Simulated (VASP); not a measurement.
# LaAsRuO: accuracy against cost in the SCF threshold and speed settings

A convergence test on LaAsRuO: the SCF threshold and speed settings. The series runs use PBE. The SCF threshold tried: EDIFF = 0.01; EDIFF = 0.001; EDIFF = 1E-04; EDIFF = 1E-05; EDIFF = 1E-06; EDIFF = 1E-08. The speed settings tried: KPAR = 1, NCORE = 1; KPAR = 1, NCORE = 2; KPAR = 1, NCORE = 8; KPAR = 2, NCORE = 1; KPAR = 2, NCORE = 4; KPAR = 8, NCORE = 1; LREAL = Auto; NSIM = 1; NSIM = 8; ALGO = Fast; ISYM = 0; PREC = Normal; LPLANE = .FALSE.. The start is a computed cell from the Materials Project.

Main program and level: VASP 6.6.1; PBE, no spin polarisation; plane waves and PAW (La, As, Ru_pv, O).

Most raw output is cut from this account.

## Step 1: The structure

The structure is tetragonal, space group P4/nmm (No. 129). Conventional cell: a = 4.188 Å, b = 4.188 Å, c = 9.116 Å, α = 90.00°, β = 90.00°, γ = 90.00°. Nearest to La lie 4 Ru at 2.84 Å and 1 As at 3.14 Å and 4 O at 3.37 Å. As has 4 O at 2.15 Å nearest. Nearest to Ru lie 4 La at 2.84 Å and 4 Ru at 2.96 Å. Nearest to O lie 4 As at 2.15 Å and 4 La at 3.37 Å. Farther neighbours and most contacts between anions are not listed.

Coordinates:

```xyz
8
Lattice="4.1876 0.0000 0.0000 0.0000 4.1876 0.0000 0.0000 0.0000 9.1159" Properties=species:S:1:pos:R:3 pbc="T T T"
La    0.0000    2.0938    7.2000
La    2.0938    0.0000    1.9158
As    0.0000    2.0938    4.0582
As    2.0938    0.0000    5.0576
Ru    0.0000    0.0000    0.0000
Ru    2.0938    2.0938    0.0000
O     0.0000    0.0000    4.5579
O     2.0938    2.0938    4.5579
```

## Step 2: SCF threshold: EDIFF = 0.01

EDIFF stops the electronic loop; forces need it tighter than energies do. PBE, the usual starting point, adds the gradient of the density.

INCAR

```
SYSTEM = LaAsRuO
PREC = Accurate
ENCUT = 520
EDIFF = 0.01
NELM = 100
ISMEAR = -1
SIGMA = 0.05
LREAL = .FALSE.
ALGO = Normal
GGA = PE
NBANDS = 44
LASPH = .TRUE.
LORBIT = 11
LWAVE = .FALSE.
LCHARG = .FALSE.
KPAR = 8
ISIF = 2
```

POSCAR

```
LaAsRuO
1.0
    4.1875720000      0.0000000000      0.0000000000
    0.0000000000      4.1875720000      0.0000000000
    0.0000000000      0.0000000000      9.1158540000
La As Ru O
2 2 2 2
Direct
    0.0000000000      0.5000000000      0.7898370000
    0.5000000000      0.0000000000      0.2101630000
    0.0000000000      0.5000000000      0.4451850000
    0.5000000000      0.0000000000      0.5548150000
    0.0000000000      0.0000000000      0.0000000000
    0.5000000000      0.5000000000      0.0000000000
    0.0000000000      0.0000000000      0.5000000000
    0.5000000000      0.5000000000      0.5000000000
```

KPOINTS

```
Automatic mesh
0
Gamma
6 6 3
0 0 0
```

The projector-augmented-wave data sets are La, As, Ru_pv and O (PBE family, release 64).

On the command line:

```bash
> mpirun -np 8 vasp_std
```

Elapsed: 27 s, on 8 MPI ranks of Intel Xeon Platinum 8259CL at 2.50GHz (Skylake/Cascade Lake), shared host; peak memory 2.9 GiB; 3.1 min of CPU time.

This run has no spin polarisation, although Ru can carry a moment. The k-mesh is coarse for a metal.

This step gave:

| Property | Result |
| --- | --- |
| electronic steps | 11 |
| electrons | 72 |
| bands | 44 |
| irreducible k points | 20 |
| symmetry operations | 16 |
| free energy (TOTEN) | -48.84 eV |
| energy at zero smearing | -48.81 eV |
| Fermi energy | 7.318 eV |
| pressure | -0.07298 GPa |
| metallic | yes |

The series starts at -6.1016 eV an atom and -0.07 GPa, after 11 cycles in 27 s.

## Step 3: SCF threshold: EDIFF = 0.001

Edit INCAR of step 2 so:

```diff
@@ -3,3 +3,3 @@
 ENCUT = 520
-EDIFF = 0.01
+EDIFF = 0.001
 NELM = 100
```

POSCAR is that of step 2.

KPOINTS is that of step 2.

On the command line:

```bash
> mpirun -np 8 vasp_std
```

Elapsed: 28 s, on 8 MPI ranks; peak memory 2.9 GiB; 3.4 min of CPU time.

Against the run before the energy moves by -0.14 meV an atom and the pressure by +0.14 GPa, after 12 cycles in 28 s.

## Step 4: SCF threshold: EDIFF = 1E-04

Edit INCAR of step 3 so:

```diff
@@ -3,3 +3,3 @@
 ENCUT = 520
-EDIFF = 0.001
+EDIFF = 1E-04
 NELM = 100
```

POSCAR is that of step 3.

KPOINTS is that of step 3.

On the command line:

```bash
> mpirun -np 8 vasp_std
```

It took 31 s on 8 MPI ranks; peak memory 3 GiB; 3.8 min of CPU time.

Against the run before the energy moves by -0.02 meV an atom and the pressure by +0.04 GPa, after 13 cycles in 31 s.

## Step 5: SCF threshold: EDIFF = 1E-05

Edit INCAR of step 4 so:

```diff
@@ -3,3 +3,3 @@
 ENCUT = 520
-EDIFF = 1E-04
+EDIFF = 1E-05
 NELM = 100
```

POSCAR is that of step 4.

KPOINTS is that of step 4.

On the command line:

```bash
> mpirun -np 8 vasp_std
```

The job ended after 35 s (8 MPI ranks; peak memory 3 GiB).

Against the run before the energy stays within 0.01 meV an atom; the pressure moves by -0.07 GPa, after 15 cycles in 35 s.

## Step 6: SCF threshold: EDIFF = 1E-06

Edit INCAR of step 5 so:

```diff
@@ -3,3 +3,3 @@
 ENCUT = 520
-EDIFF = 1E-05
+EDIFF = 1E-06
 NELM = 100
```

POSCAR is that of step 5.

KPOINTS is that of step 5.

On the command line:

```bash
> mpirun -np 8 vasp_std
```

Run time: 38 s. Hardware: 8 MPI ranks; peak memory 3 GiB.

Against the run before the energy stays within 0.01 meV an atom; the pressure moves by +0.01 GPa, after 16 cycles in 38 s.

## Step 7: SCF threshold: EDIFF = 1E-08

Edit INCAR of step 6 so:

```diff
@@ -3,3 +3,3 @@
 ENCUT = 520
-EDIFF = 1E-06
+EDIFF = 1E-08
 NELM = 100
```

POSCAR is that of step 6.

KPOINTS is that of step 6.

On the command line:

```bash
> mpirun -np 8 vasp_std
```

The job ended after 44 s (8 MPI ranks; peak memory 3 GiB; 5.4 min of CPU time).

Against the run before the energy stays within 0.01 meV an atom and the pressure within 0.01 GPa, after 20 cycles in 44 s.

## Step 8: The SCF threshold series as a table

This step: convergence of PBE results with the threshold; plane waves and PAW (VASP 6.6.1).

Derived from the runs above.

Differences are taken from the run with EDIFF = 1E-08. Results of the series, by row:

```
      setting     status  energy less the reference (meV/atom)  pressure (GPa)  largest force difference (meV/Å)  SCF cycles  wall time (s)
 EDIFF = 0.01  converged                                0.1646        -0.07298                             153.8          11             27
EDIFF = 0.001  converged                               0.02632         0.06644                             1.345          12             28
EDIFF = 1E-04  converged                              0.001721          0.1065                             12.97          13             31
EDIFF = 1E-05  converged                               9.74e-4         0.03737                             3.937          15             35
EDIFF = 1E-06  converged                               2.80e-4         0.04558                              0.87          16             38
EDIFF = 1E-08  converged                                     0         0.04296                                 0          20             44
```

## Step 9: Speed settings: KPAR = 1, NCORE = 1

This step: PBE, no spin polarisation; plane waves and PAW (La, As, Ru_pv, O) (VASP 6.6.1).

KPAR splits the ranks over k-points and NCORE shares a band among ranks; these and NSIM or LPLANE change the time, not the physics, while LREAL, PREC, ALGO and ISYM can move both.

Edit INCAR of step 7 so:

```diff
@@ -3,3 +3,3 @@
 ENCUT = 520
-EDIFF = 1E-08
+EDIFF = 1E-06
 NELM = 100
@@ -15,3 +15,4 @@
 LCHARG = .FALSE.
-KPAR = 8
+KPAR = 1
+NCORE = 1
 ISIF = 2
```

POSCAR is that of step 7.

KPOINTS is that of step 7.

On the command line:

```bash
> mpirun -np 8 vasp_std
```

Elapsed: 33 s, on 8 MPI ranks; peak memory 1.5 GiB; 4 min of CPU time.

Numbers from this step:

- electronic steps: 16
- bands: 48
- pressure: 0.04677 GPa

The series starts at -6.1018 eV an atom and 0.05 GPa, after 16 cycles in 33 s.

## Step 10: Speed settings: KPAR = 1, NCORE = 2

Edit INCAR of step 9 so:

```diff
@@ -16,3 +16,3 @@
 KPAR = 1
-NCORE = 1
+NCORE = 2
 ISIF = 2
```

POSCAR is that of step 9.

KPOINTS is that of step 9.

On the command line:

```bash
> mpirun -np 8 vasp_std
```

Run time: 29 s. Hardware: 8 MPI ranks; peak memory 1.3 GiB; 3.6 min of CPU time.

Against the first of the series the energy stays within 0.01 meV an atom and the pressure within 0.01 GPa, after 16 cycles in 29 s.

## Step 11: Speed settings: KPAR = 1, NCORE = 8

Edit INCAR of step 10 so:

```diff
@@ -16,3 +16,3 @@
 KPAR = 1
-NCORE = 2
+NCORE = 8
 ISIF = 2
```

POSCAR is that of step 10.

KPOINTS is that of step 10.

On the command line:

```bash
> mpirun -np 8 vasp_std
```

It took 28 s on 8 MPI ranks; peak memory 1.2 GiB; 3.3 min of CPU time.

Against the first of the series the energy stays within 0.01 meV an atom and the pressure within 0.01 GPa, after 16 cycles in 28 s.

## Step 12: Speed settings: KPAR = 2, NCORE = 1

Edit INCAR of step 11 so:

```diff
@@ -15,4 +15,4 @@
 LCHARG = .FALSE.
-KPAR = 1
-NCORE = 8
+KPAR = 2
+NCORE = 1
 ISIF = 2
```

POSCAR is that of step 11.

KPOINTS is that of step 11.

On the command line:

```bash
> mpirun -np 8 vasp_std
```

The job ended after 31 s (8 MPI ranks; peak memory 1.8 GiB).

Against the first of the series the energy stays within 0.01 meV an atom and the pressure within 0.01 GPa, after 16 cycles in 31 s.

## Step 13: Speed settings: KPAR = 2, NCORE = 4

Edit INCAR of step 12 so:

```diff
@@ -16,3 +16,3 @@
 KPAR = 2
-NCORE = 1
+NCORE = 4
 ISIF = 2
```

POSCAR is that of step 12.

KPOINTS is that of step 12.

On the command line:

```bash
> mpirun -np 8 vasp_std
```

Wall time 27 s (8 MPI ranks); peak memory 1.5 GiB; 3.3 min of CPU time.

Against the first of the series the energy stays within 0.01 meV an atom and the pressure within 0.01 GPa, after 16 cycles in 27 s.

## Step 14: Speed settings: KPAR = 8, NCORE = 1

Edit INCAR of step 13 so:

```diff
@@ -15,4 +15,4 @@
 LCHARG = .FALSE.
-KPAR = 2
-NCORE = 4
+KPAR = 8
+NCORE = 1
 ISIF = 2
```

POSCAR is that of step 13.

KPOINTS is that of step 13.

On the command line:

```bash
> mpirun -np 8 vasp_std
```

It took 36 s on 8 MPI ranks; peak memory 3 GiB.

Against the first of the series the energy stays within 0.01 meV an atom and the pressure within 0.01 GPa, after 16 cycles in 36 s.

## Step 15: Speed settings: LREAL = Auto

Edit INCAR of step 14 so:

```diff
@@ -7,3 +7,3 @@
 SIGMA = 0.05
-LREAL = .FALSE.
+LREAL = Auto
 ALGO = Normal
@@ -16,3 +16,2 @@
 KPAR = 8
-NCORE = 1
 ISIF = 2
```

POSCAR is that of step 14.

KPOINTS is that of step 14.

On the command line:

```bash
> mpirun -np 8 vasp_std
```

The job ended after 48 s (8 MPI ranks; peak memory 2.7 GiB; 5.9 min of CPU time).

Against the first of the series the energy moves by -0.27 meV an atom and the pressure by -0.01 GPa, after 16 cycles in 48 s.

## Step 16: Speed settings: NSIM = 1

Edit INCAR of step 15 so:

```diff
@@ -7,3 +7,3 @@
 SIGMA = 0.05
-LREAL = Auto
+LREAL = .FALSE.
 ALGO = Normal
@@ -17 +17,2 @@
 ISIF = 2
+NSIM = 1
```

POSCAR is that of step 15.

KPOINTS is that of step 15.

On the command line:

```bash
> mpirun -np 8 vasp_std
```

The job ended after 39 s (8 MPI ranks; peak memory 3 GiB; 4.7 min of CPU time).

Against the first of the series the energy stays within 0.01 meV an atom and the pressure within 0.01 GPa, after 17 cycles in 39 s.

## Step 17: Speed settings: NSIM = 8

Edit INCAR of step 16 so:

```diff
@@ -17,2 +17,2 @@
 ISIF = 2
-NSIM = 1
+NSIM = 8
```

POSCAR is that of step 16.

KPOINTS is that of step 16.

On the command line:

```bash
> mpirun -np 8 vasp_std
```

It took 36 s on 8 MPI ranks; peak memory 3.1 GiB.

Against the first of the series the energy stays within 0.01 meV an atom and the pressure within 0.01 GPa, after 16 cycles in 36 s.

## Step 18: Speed settings: ALGO = Fast

Edit INCAR of step 17 so:

```diff
@@ -8,3 +8,3 @@
 LREAL = .FALSE.
-ALGO = Normal
+ALGO = Fast
 GGA = PE
@@ -17,2 +17 @@
 ISIF = 2
-NSIM = 8
```

POSCAR is that of step 17.

KPOINTS is that of step 17.

On the command line:

```bash
> mpirun -np 8 vasp_std
```

Wall time 91 s (8 MPI ranks); peak memory 3.2 GiB; 12 min of CPU time.

Against the first of the series the energy stays within 0.01 meV an atom; the pressure moves by -0.03 GPa, after 44 cycles in 91 s.

## Step 19: Speed settings: ISYM = 0

Edit INCAR of step 18 so:

```diff
@@ -8,3 +8,3 @@
 LREAL = .FALSE.
-ALGO = Fast
+ALGO = Normal
 GGA = PE
@@ -17 +17,2 @@
 ISIF = 2
+ISYM = 0
```

POSCAR is that of step 18.

KPOINTS is that of step 18.

On the command line:

```bash
> mpirun -np 8 vasp_std
```

Run time: 69 s. Hardware: 8 MPI ranks; peak memory 4.6 GiB.

Against the first of the series the energy stays within 0.01 meV an atom; the pressure moves by -0.01 GPa, after 17 cycles in 69 s.

## Step 20: Speed settings: PREC = Normal

Edit INCAR of step 19 so:

```diff
@@ -1,3 +1,3 @@
 SYSTEM = LaAsRuO
-PREC = Accurate
+PREC = Normal
 ENCUT = 520
@@ -17,2 +17 @@
 ISIF = 2
-ISYM = 0
```

POSCAR is that of step 19.

KPOINTS is that of step 19.

On the command line:

```bash
> mpirun -np 8 vasp_std
```

It took 24 s on 8 MPI ranks; peak memory 2.4 GiB; 3 min of CPU time.

Against the first of the series the energy stays within 0.01 meV an atom and the pressure within 0.01 GPa, after 16 cycles in 24 s.

## Step 21: Speed settings: LPLANE off

Edit INCAR of step 20 so:

```diff
@@ -1,3 +1,3 @@
 SYSTEM = LaAsRuO
-PREC = Normal
+PREC = Accurate
 ENCUT = 520
@@ -17 +17,2 @@
 ISIF = 2
+LPLANE = .FALSE.
```

POSCAR is that of step 20.

KPOINTS is that of step 20.

On the command line:

```bash
> mpirun -np 8 vasp_std
```

Run time: 35 s. Hardware: 8 MPI ranks; peak memory 3 GiB; 4.5 min of CPU time.

Against the first of the series the energy stays within 0.01 meV an atom and the pressure within 0.01 GPa, after 16 cycles in 35 s.

## Step 22: The speed settings series as a table

This step: convergence of PBE results with the speed; plane waves and PAW (VASP 6.6.1).

Derived from the runs above.

Differences are taken from the run with PREC = Normal. Results of the series, by row:

```
            setting     status  energy less the reference (meV/atom)  pressure (GPa)  largest force difference (meV/Å)  SCF cycles  wall time (s)
KPAR = 1, NCORE = 1  converged                              0.001638         0.04677                             1.821          16             33
KPAR = 1, NCORE = 2  converged                              0.001238         0.04558                             1.058          16             29
KPAR = 1, NCORE = 8  converged                              0.001238         0.04558                             1.058          16             28
KPAR = 2, NCORE = 1  converged                              0.001238         0.04558                             1.058          16             31
KPAR = 2, NCORE = 4  converged                              0.001238         0.04558                             1.058          16             27
KPAR = 8, NCORE = 1  converged                              0.001238         0.04558                             1.058          16             36
       LREAL = Auto  converged                               -0.2705           0.035                             12.58          16             48
           NSIM = 1  converged                                0.0012         0.04252                             3.618          17             39
           NSIM = 8  converged                              0.001277         0.04392                             1.427          16             36
        ALGO = Fast  converged                              0.003671          0.0203                             3.872          44             91
           ISYM = 0  converged                              0.001323         0.04144                             2.561          17             69
      PREC = Normal  converged                                     0         0.04756                                 0          16             24
   LPLANE = .FALSE.  converged                              0.001238         0.04558                             1.058          16             35
```

## Step 23: Results

```yaml
scf_threshold_from_which_the_energy_stays_within_10_mev_atom_of_the_reference: EDIFF = 0.01
scf_threshold_from_which_the_energy_stays_within_1_mev_atom_of_the_reference: EDIFF = 0.01
scf_threshold_from_which_the_pressure_stays_within_0p2_gpa_of_the_reference: EDIFF = 0.01
spread_of_the_pressure_over_the_scf_threshold: 0.179 GPa
spread_of_the_energy_over_the_scf_threshold: 0.165 meV/atom
fastest_of_the_speed_settings: PREC = Normal (24 s)
slowest_of_the_speed_settings: ALGO = Fast (91 s)
spread_of_the_pressure_over_the_speed_settings: 0.0273 GPa
spread_of_the_energy_over_the_speed_settings: 0.274 meV/atom
```

In words: From EDIFF = 0.01 on, the energy stays within 1 meV an atom of the reference, at 61 % of its time. The pressure holds within 0.2 GPa from EDIFF = 0.01 on. The loosest stop saves 9 of 20 cycles and costs +0.2 meV an atom, -0.12 GPa, 153.8 meV/Å in forces. Among the speed settings, LREAL = Auto moves the energy most against PREC = Normal (-0.3 meV an atom, 12.6 meV/Å in forces), and ALGO = Fast the pressure (-0.03 GPa). No setting beats the 24 s of PREC = Normal by a fifth or more; the slowest converged run is ALGO = Fast, at 91 s. On a shared host such times are rough.

[Lines on the potential files, build, host, timing and source positions are cut from VASP's logs without a mark.]

[Logs are printed without paths, hosts, clocks, repeated set-up lines and the standing remarks that a program may print on its own settings, such as how far it seeks lower states.]

[Hosts, paths, dates, database ids (printed as entryN), source tags and the programs' standing remarks are cut or masked in the printed files.]

[A measured line is paired with the nearest computed mode of its activity, which favours agreement.]

[In band tables of VASP the shares of atoms and orbitals are scaled to a sum of 1 inside the atoms' spheres.]
